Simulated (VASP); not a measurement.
# Mo2C (Pbcn) in VASP: single point with PBEsol

Aim: the single point of Mo2C with PBEsol.

All numbers are computed with VASP 6.6.1; they aren't measurements. Logs are shortened: lines on timing, memory, paths and dates and some standing lists are left out, and cuts for length are marked.

## 1. The cell of the first run

The structure is orthorhombic, space group Pbcn (No. 60). Conventional cell: a = 4.706 Å, b = 6.012 Å, c = 5.177 Å, α = 90.00°, β = 90.00°, γ = 90.00°. Within 3.1 Å of Mo (site symmetry 1) lie 3 C at 2.08 to 2.11 Å and 12 Mo at 2.87 to 3.01 Å. C (site symmetry 2) has 6 Mo at 2.08 to 2.11 Å within 2.8 Å.

## 2. Single point, PBEsol

The input, INCAR:

```
SYSTEM = Mo2C
PREC     = Accurate       ! precision mode
ENCUT    = 600            ! plane-wave cutoff, eV
EDIFF    = 1E-6           ! SCF threshold, eV
ISMEAR   = -1             ! smearing method
SIGMA    = 0.05           ! smearing width, eV
LREAL    = .False.        ! projectors in reciprocal space
LASPH    = .True.         ! aspherical terms in the spheres
NELM     = 120            ! most SCF steps
ALGO     = Normal         ! electronic algorithm
ISIF     = 2              ! what is computed and relaxed
LWAVE    = .False.        ! write WAVECAR
LCHARG   = .True.         ! write CHGCAR
GGA      = PS             ! functional
LELF     = .True.         ! ELF
LVHAR    = .True.       
NBANDS   = 76             ! bands
GGA_COMPAT= .False.
```

The input, KPOINTS:

```
Automatic mesh
0
Gamma
  7 6 7
  0 0 0
```

The input, POSCAR:

```
Mo2C
1.0
    4.7056176197      0.0000000000      0.0000000000
    0.0000000000      6.0124855557      0.0000000000
    0.0000000000      0.0000000000      5.1769658499
Mo C
8 4
Direct
    0.2462575944      0.1229322589      0.0796579344
    0.2537424056      0.3770677411      0.5796579344
    0.7462575944      0.3770677411      0.9203420656
    0.7537424056      0.1229322589      0.4203420656
    0.7537424056      0.8770677411      0.9203420656
    0.7462575944      0.6229322589      0.4203420656
    0.2537424056      0.6229322589      0.0796579344
    0.2462575944      0.8770677411      0.5796579344
    0.0000000000      0.3773240621      0.2500000000
    0.5000000000      0.1226759379      0.7500000000
    0.0000000000      0.6226759379      0.7500000000
    0.5000000000      0.8773240621      0.2500000000
```

Potentials or basis: VASP PAW PBE potentials, release 64 (Mo_sv, C).

The run is started by

```sh
$ cat potpaw_PBE.64/Mo_sv/POTCAR potpaw_PBE.64/C/POTCAR > POTCAR
$ mpirun -np 1 vasp_std > vasp.out
```

OUTCAR:

```text
SYSTEM = Mo2C
   PREC = Accurate
   ENCUT = 600
   EDIFF = 1E-6
   ISMEAR = -1
   LREAL = .False.
   LASPH = .True.
   NELM = 120
   ISIF = 2
   GGA = PS

 ion  position               nearest neighbor table
   1  0.246  0.123  0.080-  10 2.08  12 2.09   9 2.11   5 2.87   4 2.91   3 2.92   3 2.92   5 2.93
                             4 2.97   8 2.98   8 2.98   2 3.01   2 3.01   7 3.01   7 3.01
   2  0.254  0.377  0.580-   9 2.08  11 2.09  10 2.11   6 2.87   3 2.91   4 2.92   4 2.92   6 2.93
                             3 2.97   7 2.98   7 2.98   1 3.01   1 3.01   8 3.01   8 3.01
   3  0.746  0.377  0.920-   9 2.08  11 2.09  10 2.11   7 2.87   2 2.91   1 2.92   1 2.92   7 2.93
                             2 2.97   6 2.98   6 2.98   4 3.01   4 3.01   5 3.01   5 3.01
   4  0.754  0.123  0.420-  10 2.08  12 2.09   9 2.11   8 2.87   1 2.91   2 2.92   2 2.92   8 2.93
                             1 2.97   5 2.98   5 2.98   3 3.01   3 3.01   6 3.01   6 3.01
   5  0.754  0.877  0.920-  12 2.08  10 2.09  11 2.11   1 2.87   8 2.91   7 2.92   7 2.92   1 2.93
                             8 2.97   4 2.98   4 2.98   6 3.01   6 3.01   3 3.01   3 3.01
   6  0.746  0.623  0.420-  11 2.08   9 2.09  12 2.11   2 2.87   7 2.91   8 2.92   8 2.92   2 2.93
                             7 2.97   3 2.98   3 2.98   5 3.01   5 3.01   4 3.01   4 3.01
   7  0.254  0.623  0.080-  11 2.08   9 2.09  12 2.11   3 2.87   6 2.91   5 2.92   5 2.92   3 2.93
                             6 2.97   2 2.98   2 2.98   8 3.01   8 3.01   1 3.01   1 3.01
   8  0.246  0.877  0.580-  12 2.08  10 2.09  11 2.11   4 2.87   5 2.91   6 2.92   6 2.92   4 2.93
                             5 2.97   1 2.98   1 2.98   7 3.01   7 3.01   2 3.01   2 3.01
   9  0.000  0.377  0.250-   2 2.08   3 2.08   6 2.09   7 2.09   1 2.11   4 2.11
  10  0.500  0.123  0.750-   1 2.08   4 2.08   5 2.09   8 2.09   3 2.11   2 2.11
  11  0.000  0.623  0.750-   6 2.08   7 2.08   2 2.09   3 2.09   5 2.11   8 2.11
  12  0.500  0.877  0.250-   5 2.08   8 2.08   1 2.09   4 2.09   7 2.11   6 2.11

  LATTYP: Found a simple orthorhombic cell.
 ALAT       =     4.7056176197
 B/A-ratio  =     1.1001671339
 C/A-ratio  =     1.2777250600

  Lattice vectors:

 A1 = (  -4.7056176197,   0.0000000000,   0.0000000000)
 A2 = (   0.0000000000,   0.0000000000,   5.1769658499)
 A3 = (   0.0000000000,   6.0124855557,   0.0000000000)

Analysis of symmetry for initial positions (statically):
=====================================================================
 Subroutine PRICEL returns:
 Original cell was already a primitive cell.

 Routine SETGRP: Setting up the symmetry group for a
 simple orthorhombic supercell.

 Subroutine GETGRP returns: Found  8 space group operations
 (whereof  2 operations were pure point group operations)
 out of a pool of  8 trial point group operations.

The static configuration has the point symmetry S_2 .
 The point group associated with its full space group is D_2h.

Analysis of symmetry for dynamics (positions and initial velocities):
[... 152 lines left out ...]
     AMIX_MAG =   1.60;   BMIX_MAG =  1.00
  volume/ion in A,a.u.               =      12.21        82.37
  Fermi-wavevector in a.u.,A,eV,Ry     =   1.565175  2.957751 33.331171  2.449772
  Thomas-Fermi vector in A             =   2.667690
   LORBIT       =      0    0 simple, 1 ext, 2 COOP (PROOUT), +10 PAW based schemes
   GGA     = PS    functional components
   LHFCALC =     F    Hartree Fock is set to
   AEXX    =    0.0000 exact exchange contribution
   IVDW    =     0    specifies the selected vdW correction
   LEPSILON=     F    determine dielectric tensor
   LRPA    =     F    only Hartree local field effects (RPA)
 non-spin polarized calculation
  energy-cutoff  :      600.00
  volume of cell :      146.47
 maximum number of plane-waves:      4921
 NGX is ok and might be reduce to    40
   NGX = 19   NGY = 25   NGZ = 21

 number of electron     128.0000005 magnetization

 Free energy of the ion-electron system (eV)
  ---------------------------------------------------
  ext. energy  EPLUGINS =         0.00000000
  ---------------------------------------------------
  free energy    TOTEN  =      -135.16386564 eV

  energy without entropy =     -135.10750481  energy(sigma->0) =     -135.13568523

 E-fermi :  12.3107     XC(G=0): -13.5468

 val. band max:       12.3104110931   @ k =   0.2857   0.0000   0.2857
 cond. band min:      12.3165061310   @ k =   0.2857   0.3333   0.1429
 fundamental gap:      0.0060950379
 Fermi energy:        12.3107260722

 k-point     1 :       0.0000    0.0000    0.0000
  band No.  band energies     occupation
      1     -49.0397      2.00000
      2     -48.9086      2.00000
      3     -48.9068      2.00000
      4     -48.8984      2.00000
      5     -48.8752      2.00000
      6     -48.8533      2.00000
[... 1885 lines left out ...]
     75      14.4715      0.00000
     76      14.6040      0.00000

 [... further k-points ...]

------------------------ aborting loop because EDIFF is reached ----------------------------------------

  FORCE on cell =-STRESS in cart. coord.  units (eV):
  Direction    XX          YY          ZZ          XY          YZ          ZX
  --------------------------------------------------------------------------------------
  -------------------------------------------------------------------------------------
  Total        0.2023012      0.2403586      0.2073073      0.0000000      0.0000000      0.0000000
  in kB        2.2129060      2.6292034      2.2676669      0.0000000      0.0000000      0.0000000
  external PRESSURE =       2.3699254 kB  Pullay stress =       0.0000000 kB

 VOLUME and BASIS-vectors are now :
 -----------------------------------------------------------------------------
  energy-cutoff  :      600.00
  volume of cell :      146.47
      direct lattice vectors                 reciprocal lattice vectors
     4.705617620  0.000000000  0.000000000     0.212511955  0.000000000  0.000000000
     0.000000000  6.012485556  0.000000000     0.000000000  0.166320566  0.000000000
     0.000000000  0.000000000  5.176965850     0.000000000  0.000000000  0.193163337

 POSITION                                       TOTAL-FORCE (eV/Angst)
 -----------------------------------------------------------------------------------
      1.15879      0.73913      0.41239        -0.002843      0.001145     -0.000886
      1.19401      2.26711      3.00087         0.002843     -0.001145     -0.000886
      3.51160      2.26711      4.76458        -0.002843     -0.001145      0.000886
      3.54682      0.73913      2.17610         0.002843      0.001145      0.000886
      3.54682      5.27336      4.76458         0.002843     -0.001145      0.000886
      3.51160      3.74537      2.17610        -0.002843      0.001145      0.000886
      1.19401      3.74537      0.41239         0.002843      0.001145     -0.000886
      1.15879      5.27336      3.00087        -0.002843     -0.001145     -0.000886
      0.00000      2.26866      1.29424         0.000000      0.002366      0.000000
      2.35281      0.73759      3.88272         0.000000     -0.002366     -0.000000
      0.00000      3.74383      3.88272         0.000000     -0.002366      0.000000
      2.35281      5.27490      1.29424         0.000000      0.002366      0.000000
 -----------------------------------------------------------------------------------
    total drift:                                0.000000      0.000000      0.000000

  FREE ENERGIE OF THE ION-ELECTRON SYSTEM (eV)
  ---------------------------------------------------
  free  energy   TOTEN  =      -135.1638656429 eV

  energy  without entropy=     -135.1075048099  energy(sigma->0) =     -135.13568523
```

OSZICAR:

```text
N       E                     dE             d eps       ncg     rms          rms(c)
DAV:   1     0.168736768483E+04    0.16874E+04   -0.84676E+04  9768   0.197E+03
DAV:   2    -0.554722308831E+02   -0.17428E+04   -0.16937E+04 10432   0.578E+02
DAV:   3    -0.150682172514E+03   -0.95210E+02   -0.92043E+02 12952   0.121E+02
DAV:   4    -0.153175892438E+03   -0.24937E+01   -0.24427E+01 11720   0.157E+01
DAV:   5    -0.153234993016E+03   -0.59101E-01   -0.58780E-01 12032   0.231E+00    0.769E+01
DAV:   6    -0.135739816425E+03    0.17495E+02   -0.11939E+02 11448   0.347E+01    0.153E+01
DAV:   7    -0.135271439191E+03    0.46838E+00   -0.44776E+00 11244   0.714E+00    0.798E+00
DAV:   8    -0.135188637964E+03    0.82801E-01   -0.70160E-01 11156   0.246E+00    0.119E+00
DAV:   9    -0.135169759345E+03    0.18879E-01   -0.25953E-01 12188   0.126E+00    0.584E-01
DAV:  10    -0.135164001268E+03    0.57581E-02   -0.50938E-02 11720   0.673E-01    0.150E-01
DAV:  11    -0.135163852838E+03    0.14843E-03   -0.23269E-03 11224   0.168E-01    0.497E-02
DAV:  12    -0.135163871231E+03   -0.18393E-04   -0.26590E-04 11748   0.491E-02    0.197E-02
DAV:  13    -0.135163865676E+03    0.55559E-05   -0.26676E-05  9728   0.144E-02    0.399E-03
DAV:  14    -0.135163865643E+03    0.32667E-07   -0.40634E-06  8232   0.533E-03
   1 F= -.13516387E+03 E0= -.13513569E+03  d E =-.563608E-01
```

stdout:

```text
POSCAR found type information on POSCAR MoC
 POSCAR found :  2 types and      12 ions
 scaLAPACK will be used
 -----------------------------------------------------------------------------
|                                                                             |
|                                                                             |
|     You enforced a specific xc type in the INCAR file but a different       |
|     I HOPE YOU KNOW WHAT YOU ARE DOING!                                     |
|                                                                             |
 -----------------------------------------------------------------------------

 LDA part: xc-table for (Slater+PW92), standard interpolation
 POSCAR, INCAR and KPOINTS ok, starting setup
 FFT: planning ... GRIDC
 FFT: planning ... GRID_SOFT
 FFT: planning ... GRID
 WAVECAR not read
 entering main loop
```

Wall time 25 min (1 thread of Intel Xeon 8259CL, shared host); peak memory 0.68 GiB.

What came out:

| Item | Value |
| --- | --- |
| Free energy | -135.1639 eV |
| Pressure | 0.2 GPa |
| Largest force | 0.003 eV/Å |
| Band gap on the k mesh | zero (bands 64 and 65 overlap by 0.87 eV) |

Forces on the atoms (eV/Å):
```
Mo  -0.003  0.001 -0.001
Mo   0.003 -0.001 -0.001
Mo  -0.003 -0.001  0.001
Mo   0.003  0.001  0.001
Mo   0.003 -0.001  0.001
Mo  -0.003  0.001  0.001
Mo   0.003  0.001 -0.001
Mo  -0.003 -0.001 -0.001
C    0.000  0.002  0.000
C    0.000 -0.002  0.000
C    0.000 -0.002  0.000
C    0.000  0.002  0.000
```

Levels at points of the mesh, in eV from the Fermi level:
| k point | band 60 | band 61 | band 62 | band 63 | band 64 | band 65 | band 66 | band 67 | band 68 | band 69 |
| --- | --- | --- | --- | --- | --- | --- | --- | --- | --- | --- |
| (0.00, 0.00, 0.00) | -1.27 | -1.15 | -1.13 | -0.80 | -0.65 | -0.63 | 0.55 | 0.87 | 0.94 | 1.02 |
| (0.00, 0.50, 0.00) | -1.70 | -0.69 | -0.69 | -0.47 | -0.47 | 0.19 | 0.19 | 0.71 | 0.71 | 1.12 |

Caveat: the PAW data sets were made with another functional, which shifts forces and pressure a little.
